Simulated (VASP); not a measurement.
# CsGdO3 (Pm-3m) in VASP: a series of runs

The runs below take CsGdO3 through single point, with LDA+U.

All numbers are computed with VASP 6.6.1; they aren't measurements. Logs are shortened: lines on timing, memory, paths and dates and some standing lists are left out, and cuts for length are marked.

## Step 1: The structure

The structure is cubic, space group Pm-3m (No. 221). Conventional cell: a = 4.545 Å, b = 4.545 Å, c = 4.545 Å, α = 90.00°, β = 90.00°, γ = 90.00°. Around Cs (site symmetry m-3m) lie 12 O at 3.21 Å. Gd (site symmetry m-3m) has 6 O at 2.27 Å as nearest neighbours. O (site symmetry 4/mmm) is surrounded by 2 Gd at 2.27 Å.

The cell comes from a database or a generator and needn't be the stable form of this composition.

## Step 2: Single point, LDA+U, collinear spin, typed start

The input, INCAR:

```
SYSTEM = CsGdO3
  PREC = Accurate
  ENCUT = 520
  EDIFF = 1E-6
  ISMEAR = -1
  SIGMA = 0.1
  LREAL = .False.
  LASPH = .True.
  NELM = 150
  ALGO = Normal
  ISIF = 2
  LWAVE = .False.
  LCHARG = .False.
  ISPIN = 2
  MAGMOM = 0 7 0 0 0
  LORBIT = 11
  LMAXMIX = 6
  LDAU = .True.
  LDAUTYPE = 2
  LDAUL = -1 3 -1
  LDAUU = 0 2 0
  LDAUJ = 0 0 0
  LDAUPRINT = 1
  GGA = CA
  NBANDS = 34
```

The input, KPOINTS:

```
regular mesh
0
Gamma
  5 5 5
  0 0 0
```

The input, POSCAR:

```
CsGdO3
1.0
    4.5454550000      0.0000000000      0.0000000000
    0.0000000000      4.5454550000      0.0000000000
    0.0000000000      0.0000000000      4.5454550000
Cs Gd O
1 1 3
Direct
    0.0000000000      0.0000000000      0.0000000000
    0.5000000000      0.5000000000      0.5000000000
    0.5000000000      0.5000000000      0.0000000000
    0.5000000000      0.0000000000      0.5000000000
    0.0000000000      0.5000000000      0.5000000000
```

Potentials or basis: VASP PAW PBE potentials, release 64 (Cs_sv, Gd, O).

Command:

```
cat potpaw_PBE.64/Cs_sv/POTCAR potpaw_PBE.64/Gd/POTCAR potpaw_PBE.64/O/POTCAR > POTCAR
mpirun -np 1 vasp_std > vasp.out
```

OUTCAR:

```text
SYSTEM = CsGdO3
   PREC = Accurate
   ENCUT = 520
   EDIFF = 1E-6
   ISMEAR = -1
   LREAL = .False.
   LASPH = .True.
   NELM = 150
   ISIF = 2
   ISPIN = 2
   LORBIT = 11
   GGA = CA

 ion  position               nearest neighbor table
   1  0.000  0.000  0.000-
   2  0.500  0.500  0.500-   3 2.27   4 2.27   5 2.27   3 2.27   4 2.27   5 2.27
   3  0.500  0.500  0.000-   2 2.27   2 2.27
   4  0.500  0.000  0.500-   2 2.27   2 2.27
   5  0.000  0.500  0.500-   2 2.27   2 2.27

  LATTYP: Found a simple cubic cell.
 ALAT       =     4.5454550000

  Lattice vectors:

 A1 = (   4.5454550000,   0.0000000000,   0.0000000000)
 A2 = (   0.0000000000,   4.5454550000,   0.0000000000)
 A3 = (   0.0000000000,   0.0000000000,   4.5454550000)

Analysis of symmetry for initial positions (statically):
=====================================================================
 Subroutine PRICEL returns:
 Original cell was already a primitive cell.

 Routine SETGRP: Setting up the symmetry group for a
 simple cubic supercell.

 Subroutine GETGRP returns: Found 48 space group operations
[... 9 lines left out ...]

 Routine SETGRP: Setting up the symmetry group for a
 simple cubic supercell.

 Subroutine GETGRP returns: Found 48 space group operations
 (whereof 48 operations were pure point group operations)
 out of a pool of 48 trial point group operations.

The dynamic configuration has the point symmetry O_h .

Analysis of structural, dynamic, and magnetic symmetry:
=====================================================================
 Subroutine PRICEL returns:
 Original cell was already a primitive cell.

 Routine SETGRP: Setting up the symmetry group for a
 simple cubic supercell.

 Subroutine GETGRP returns: Found 48 space group operations
 (whereof 48 operations were pure point group operations)
 out of a pool of 48 trial point group operations.

The overall configuration has the point symmetry O_h .

 Subroutine INISYM returns: Found 48 space group operations
[... 5 lines left out ...]
                                     Primitive cell

  volume of cell :      93.9144

  direct lattice vectors                    reciprocal lattice vectors
     4.545455000  0.000000000  0.000000000     0.219999978  0.000000000  0.000000000
     0.000000000  4.545455000  0.000000000     0.000000000  0.219999978  0.000000000
     0.000000000  0.000000000  4.545455000     0.000000000  0.000000000  0.219999978

  length of vectors
     4.545455000  4.545455000  4.545455000     0.219999978  0.219999978  0.219999978

  position of ions in fractional coordinates (direct lattice)
     0.000000000  0.000000000  0.000000000
     0.500000000  0.500000000  0.500000000
     0.500000000  0.500000000  0.000000000
     0.500000000  0.000000000  0.500000000
     0.000000000  0.500000000  0.500000000

  ion indices of the primitive-cell ions
   primitive index   ion index
                 1           1
[... 113 lines left out ...]
  0.0000 -0.0000 -0.0000  0.0000  0.9811 -0.0000  0.0082
 -0.0000  0.0000  0.0000 -0.0000 -0.0000  0.9874 -0.0000
  0.0000  0.0000  0.0000  0.0000  0.0082 -0.0000  0.9768

spin component  2

  0.0233  0.0000  0.0109  0.0000  0.0000 -0.0000  0.0000
  0.0000  0.0001 -0.0000  0.0000 -0.0000  0.0000  0.0000
  0.0109 -0.0000  0.0177 -0.0000 -0.0000  0.0000 -0.0000
  0.0000  0.0000 -0.0000  0.0317 -0.0000  0.0000 -0.0000
  0.0000 -0.0000 -0.0000 -0.0000  0.0177  0.0000 -0.0109
 -0.0000  0.0000  0.0000  0.0000  0.0000  0.0093 -0.0000
  0.0000  0.0000 -0.0000 -0.0000 -0.0109 -0.0000  0.0233

 occupancies and eigenvectors

  o =  0.0001  v =  0.0000  0.0000  0.0000  0.0000  0.0000  0.0000  0.0000  0.0000 -1.0000 -0.0000 -0.0000  0.0000 -0.0000  0.0000      0.0000  0.0000  0.0000  0.0000  0.0000  0.0000  0.0000  0.0000  0.0000  0.0000  0.0000  0.0000  0.0000  0.0000
  o =  0.0093  v =  0.0000  0.0000  0.0000  0.0000  0.0000  0.0000  0.0000 -0.0000 -0.0000  0.0000  0.0000 -0.0000 -1.0000 -0.0000      0.0000  0.0000  0.0000  0.0000  0.0000  0.0000  0.0000  0.0000  0.0000  0.0000  0.0000  0.0000  0.0000  0.0000
  o =  0.0093  v =  0.0000  0.0000  0.0000  0.0000  0.0000  0.0000  0.0000  0.6124  0.0000 -0.7906 -0.0000  0.0000 -0.0000  0.0000      0.0000  0.0000  0.0000  0.0000  0.0000  0.0000  0.0000  0.0000  0.0000  0.0000  0.0000  0.0000  0.0000  0.0000
  o =  0.0093  v =  0.0000  0.0000  0.0000  0.0000  0.0000  0.0000  0.0000  0.0000 -0.0000 -0.0000  0.0000 -0.7906  0.0001 -0.6124      0.0000  0.0000  0.0000  0.0000  0.0000  0.0000  0.0000  0.0000  0.0000  0.0000  0.0000  0.0000  0.0000  0.0000
  o =  0.0317  v =  0.0000  0.0000  0.0000  0.0000  0.0000  0.0000  0.0000 -0.0000  0.0000 -0.0000 -1.0000  0.0001 -0.0000 -0.0002      0.0000  0.0000  0.0000  0.0000  0.0000  0.0000  0.0000  0.0000  0.0000  0.0000  0.0000  0.0000  0.0000  0.0000
  o =  0.0317  v =  0.0000  0.0000  0.0000  0.0000  0.0000  0.0000  0.0000  0.7906 -0.0000  0.6124 -0.0000 -0.0000 -0.0000  0.0000      0.0000  0.0000  0.0000  0.0000  0.0000  0.0000  0.0000  0.0000  0.0000  0.0000  0.0000  0.0000  0.0000  0.0000
  o =  0.0317  v =  0.0000  0.0000  0.0000  0.0000  0.0000  0.0000  0.0000  0.0000 -0.0000  0.0000  0.0002  0.6124  0.0000 -0.7906      0.0000  0.0000  0.0000  0.0000  0.0000  0.0000  0.0000  0.0000  0.0000  0.0000  0.0000  0.0000  0.0000  0.0000
  o =  0.9704  v =  0.0000 -0.0000  0.0000  0.0680 -0.6110 -0.0000  0.7887  0.0000  0.0000  0.0000  0.0000  0.0000  0.0000  0.0000      0.0000  0.0000  0.0000  0.0000  0.0000  0.0000  0.0000  0.0000  0.0000  0.0000  0.0000  0.0000  0.0000  0.0000
  o =  0.9704  v = -0.7906  0.0000 -0.6124  0.0000  0.0000 -0.0000  0.0000  0.0000  0.0000  0.0000  0.0000  0.0000  0.0000  0.0000      0.0000  0.0000  0.0000  0.0000  0.0000  0.0000  0.0000  0.0000  0.0000  0.0000  0.0000  0.0000  0.0000  0.0000
  o =  0.9704  v =  0.0000 -0.0000  0.0000 -0.9977 -0.0416 -0.0000  0.0538  0.0000  0.0000  0.0000  0.0000  0.0000  0.0000  0.0000      0.0000  0.0000  0.0000  0.0000  0.0000  0.0000  0.0000  0.0000  0.0000  0.0000  0.0000  0.0000  0.0000  0.0000
  o =  0.9874  v =  0.0000  0.0000  0.0000 -0.0000  0.7906 -0.0044  0.6124  0.0000  0.0000  0.0000  0.0000  0.0000  0.0000  0.0000      0.0000  0.0000  0.0000  0.0000  0.0000  0.0000  0.0000  0.0000  0.0000  0.0000  0.0000  0.0000  0.0000  0.0000
  o =  0.9874  v =  0.6124  0.0000 -0.7906  0.0000  0.0000 -0.0000  0.0000  0.0000  0.0000  0.0000  0.0000  0.0000  0.0000  0.0000      0.0000  0.0000  0.0000  0.0000  0.0000  0.0000  0.0000  0.0000  0.0000  0.0000  0.0000  0.0000  0.0000  0.0000
  o =  0.9874  v =  0.0000 -0.0000  0.0000  0.0000 -0.0035 -1.0000 -0.0027  0.0000  0.0000  0.0000  0.0000  0.0000  0.0000  0.0000      0.0000  0.0000  0.0000  0.0000  0.0000  0.0000  0.0000  0.0000  0.0000  0.0000  0.0000  0.0000  0.0000  0.0000
  o =  0.9888  v =  0.0000  1.0000 -0.0000 -0.0000 -0.0000 -0.0000  0.0000  0.0000  0.0000  0.0000  0.0000  0.0000  0.0000  0.0000      0.0000  0.0000  0.0000  0.0000  0.0000  0.0000  0.0000  0.0000  0.0000  0.0000  0.0000  0.0000  0.0000  0.0000

 number of electron      45.0000011 magnetization       5.0023822

 Free energy of the ion-electron system (eV)
  ---------------------------------------------------
  ext. energy  EPLUGINS =         0.00000000
  ---------------------------------------------------
  free energy    TOTEN  =       -39.17638719 eV

  energy without entropy =      -39.02110396  energy(sigma->0) =      -39.09874558

 E-fermi :  -0.0406     XC(G=0): -10.2986

 val. band max:       -0.0447998635   @ k =   0.2000   0.2000   0.2000
 cond. band min:      -0.0172262170   @ k =   0.4000   0.2000   0.2000
 fundamental gap:      0.0275736465
 Fermi energy:        -0.0406160677

 spin component 1

 k-point     1 :       0.0000    0.0000    0.0000
  band No.  band energies     occupation
      1     -41.8338      1.00000
      2     -19.5257      1.00000
      3     -19.5257      1.00000
      4     -19.5257      1.00000
      5     -18.8373      1.00000
      6     -15.0826      1.00000
[... 359 lines left out ...]
     33       8.3867      0.00000
     34      10.3623      0.00000
 Fermi energy:        -0.0406160677

 spin component 2

 k-point     1 :       0.0000    0.0000    0.0000
  band No.  band energies     occupation
      1     -39.0461      1.00000
      2     -18.8659      1.00000
      3     -17.5981      1.00000
      4     -17.5981      1.00000
      5     -17.5981      1.00000
      6     -15.8756      1.00000
[... 359 lines left out ...]
     33       8.6502      0.00000
     34      10.3365      0.00000

------------------------ aborting loop because EDIFF is reached ----------------------------------------

  FORCE on cell =-STRESS in cart. coord.  units (eV):
  Direction    XX          YY          ZZ          XY          YZ          ZX
  --------------------------------------------------------------------------------------
  -------------------------------------------------------------------------------------
  Total       -2.9458958     -2.9458958     -2.9458958     -0.0000000      0.0000000     -0.0000000
  in kB      -50.2569201    -50.2569201    -50.2569201     -0.0000000      0.0000000     -0.0000000
  external PRESSURE =     -50.2569201 kB  Pullay stress =       0.0000000 kB

 VOLUME and BASIS-vectors are now :
 -----------------------------------------------------------------------------
  energy-cutoff  :      520.00
  volume of cell :       93.91
      direct lattice vectors                 reciprocal lattice vectors
     4.545455000  0.000000000  0.000000000     0.219999978  0.000000000  0.000000000
     0.000000000  4.545455000  0.000000000     0.000000000  0.219999978  0.000000000
     0.000000000  0.000000000  4.545455000     0.000000000  0.000000000  0.219999978

 POSITION                                       TOTAL-FORCE (eV/Angst)
 -----------------------------------------------------------------------------------
      0.00000      0.00000      0.00000         0.000000      0.000000      0.000000
      2.27273      2.27273      2.27273         0.000000      0.000000      0.000000
      2.27273      2.27273      0.00000         0.000000      0.000000      0.000000
      2.27273      0.00000      2.27273         0.000000      0.000000      0.000000
      0.00000      2.27273      2.27273         0.000000      0.000000      0.000000
 -----------------------------------------------------------------------------------
    total drift:                                0.000000      0.000000      0.000000

  FREE ENERGIE OF THE ION-ELECTRON SYSTEM (eV)
  ---------------------------------------------------
  free  energy   TOTEN  =       -39.1763871877 eV

  energy  without entropy=      -39.0211039643  energy(sigma->0) =      -39.09874558

 total charge

# of ion       s       p       d       f       tot
--------------------------------------------------
    1        1.886   4.658   0.048   0.000   6.593
    2        2.034   5.629   0.522   6.976  15.161
    3        1.569   3.277   0.000   0.000   4.846
    4        1.569   3.277   0.000   0.000   4.846
    5        1.569   3.277   0.000   0.000   4.846
--------------------------------------------------
tot          8.628  20.117   0.570   6.976  36.292

 magnetization (x)

# of ion       s       p       d       f       tot
--------------------------------------------------
    1        0.001  -0.017   0.003   0.000  -0.013
    2        0.001  -0.081   0.072   6.735   6.727
    3       -0.007  -0.513   0.000   0.000  -0.520
    4       -0.007  -0.513   0.000   0.000  -0.520
    5       -0.007  -0.513   0.000   0.000  -0.520
--------------------------------------------------
tot         -0.020  -1.636   0.075   6.735   5.154
```

It took 93 s on 1 thread of Intel Xeon 6975P-C (Granite Rapids), shared host; peak memory 0.23 GiB.

What came out:

```
Free energy                                           : -39.1764 eV
Pressure                                              : -5.0 GPa
Band gap on the k mesh                                : none (metal or under the smearing width)
Net moment                                            : 5.00 μB per cell
Site moments                                          : Cs -0.01; Gd +6.73; O -0.52 μB
Valence electrons inside the program's atomic spheres : Cs 6.59; Gd 15.16; O 4.85
```

Eigenvalues of the final occupation matrices:
```csv
site,spin,trace,eigenvalues
site 2 f,1,6.86,0.97 0.97 0.97 0.99 0.99 0.99 0.99
site 2 f,2,0.12,0.00 0.01 0.01 0.01 0.03 0.03 0.03
```

Caveat: the PAW data sets were made with another functional, which shifts forces and pressure a little; spin-orbit coupling is left out, which moves the levels of the heavy elements; a cell with one magnetic atom can't hold antiferromagnetic order, which such compounds often take. The state reached can hang on the start; a lower one may exist.

## Step 3: Single point, LDA+U, collinear spin, typed start

The input, INCAR:

```
SYSTEM = CsGdO3
PREC = Accurate
ENCUT = 520
EDIFF = 1E-7
ISMEAR = -1
SIGMA = 0.1
LREAL = .False.
LASPH = .True.
NELM = 150
ALGO = Normal
ISIF = 2
LWAVE = .False.
LCHARG = .False.
ISPIN = 2
MAGMOM = 0 7 0 0 0
LORBIT = 11
LMAXMIX = 6
LDAU = .True.
LDAUTYPE = 2
LDAUL = -1 3 -1
LDAUU = 0 4 0
LDAUJ = 0 0 0
LDAUPRINT = 1
GGA = CA
NBANDS = 34
```

KPOINTS is that of step 2.

POSCAR is that of step 2.

Potentials or basis: VASP PAW PBE potentials, release 64 (Cs_sv, Gd, O).

Command:

```
cat potpaw_PBE.64/Cs_sv/POTCAR potpaw_PBE.64/Gd/POTCAR potpaw_PBE.64/O/POTCAR > POTCAR
mpirun -np 1 vasp_std > vasp.out
```

Wall time 2.2 min (1 thread of Intel Xeon 6975P-C (Granite Rapids), shared host); peak memory 0.23 GiB.

Results (log left out):

```yaml
Free_energy: -38.9564 eV
Pressure: -4.2 GPa
Band_gap_on_the_k_mesh: none (metal or under the smearing width)
Net_moment: 5.00 μB per cell
Site_moments: Cs -0.01; Gd +6.79; O -0.54 μB
Valence_electrons_inside_the_program's_atomic_spheres: Cs 6.59; Gd 15.17; O 4.85
```

Levels at points of the mesh, in eV from the Fermi level:
Spin up:
```tsv
k point	band 22	band 23	band 24	band 25	band 26	band 27	band 28	band 29
(0.00, 0.00, 0.00)	-0.18	-0.18	-0.18	0.52	0.52	0.52	5.06	5.06
```
Spin down:
| k point | band 16 | band 17 | band 18 | band 19 | band 20 | band 21 | band 22 | band 23 | band 24 | band 25 |
| --- | --- | --- | --- | --- | --- | --- | --- | --- | --- | --- |
| (0.00, 0.00, 0.00) | -0.98 | -0.98 | -0.68 | -0.68 | -0.68 | 5.17 | 5.31 | 5.31 | 5.31 | 5.46 |

Eigenvalues of the final occupation matrices:
```
    site  spin  trace                         eigenvalues
site 2 f     1   6.90  0.98 0.98 0.98 0.99 0.99 0.99 0.99
site 2 f     2   0.09  0.00 0.01 0.01 0.01 0.02 0.02 0.02
```

Caveat: the PAW data sets were made with another functional, which shifts forces and pressure a little; spin-orbit coupling is left out, which moves the levels of the heavy elements; a cell with one magnetic atom can't hold antiferromagnetic order, which such compounds often take. The state reached can hang on the start; a lower one may exist.
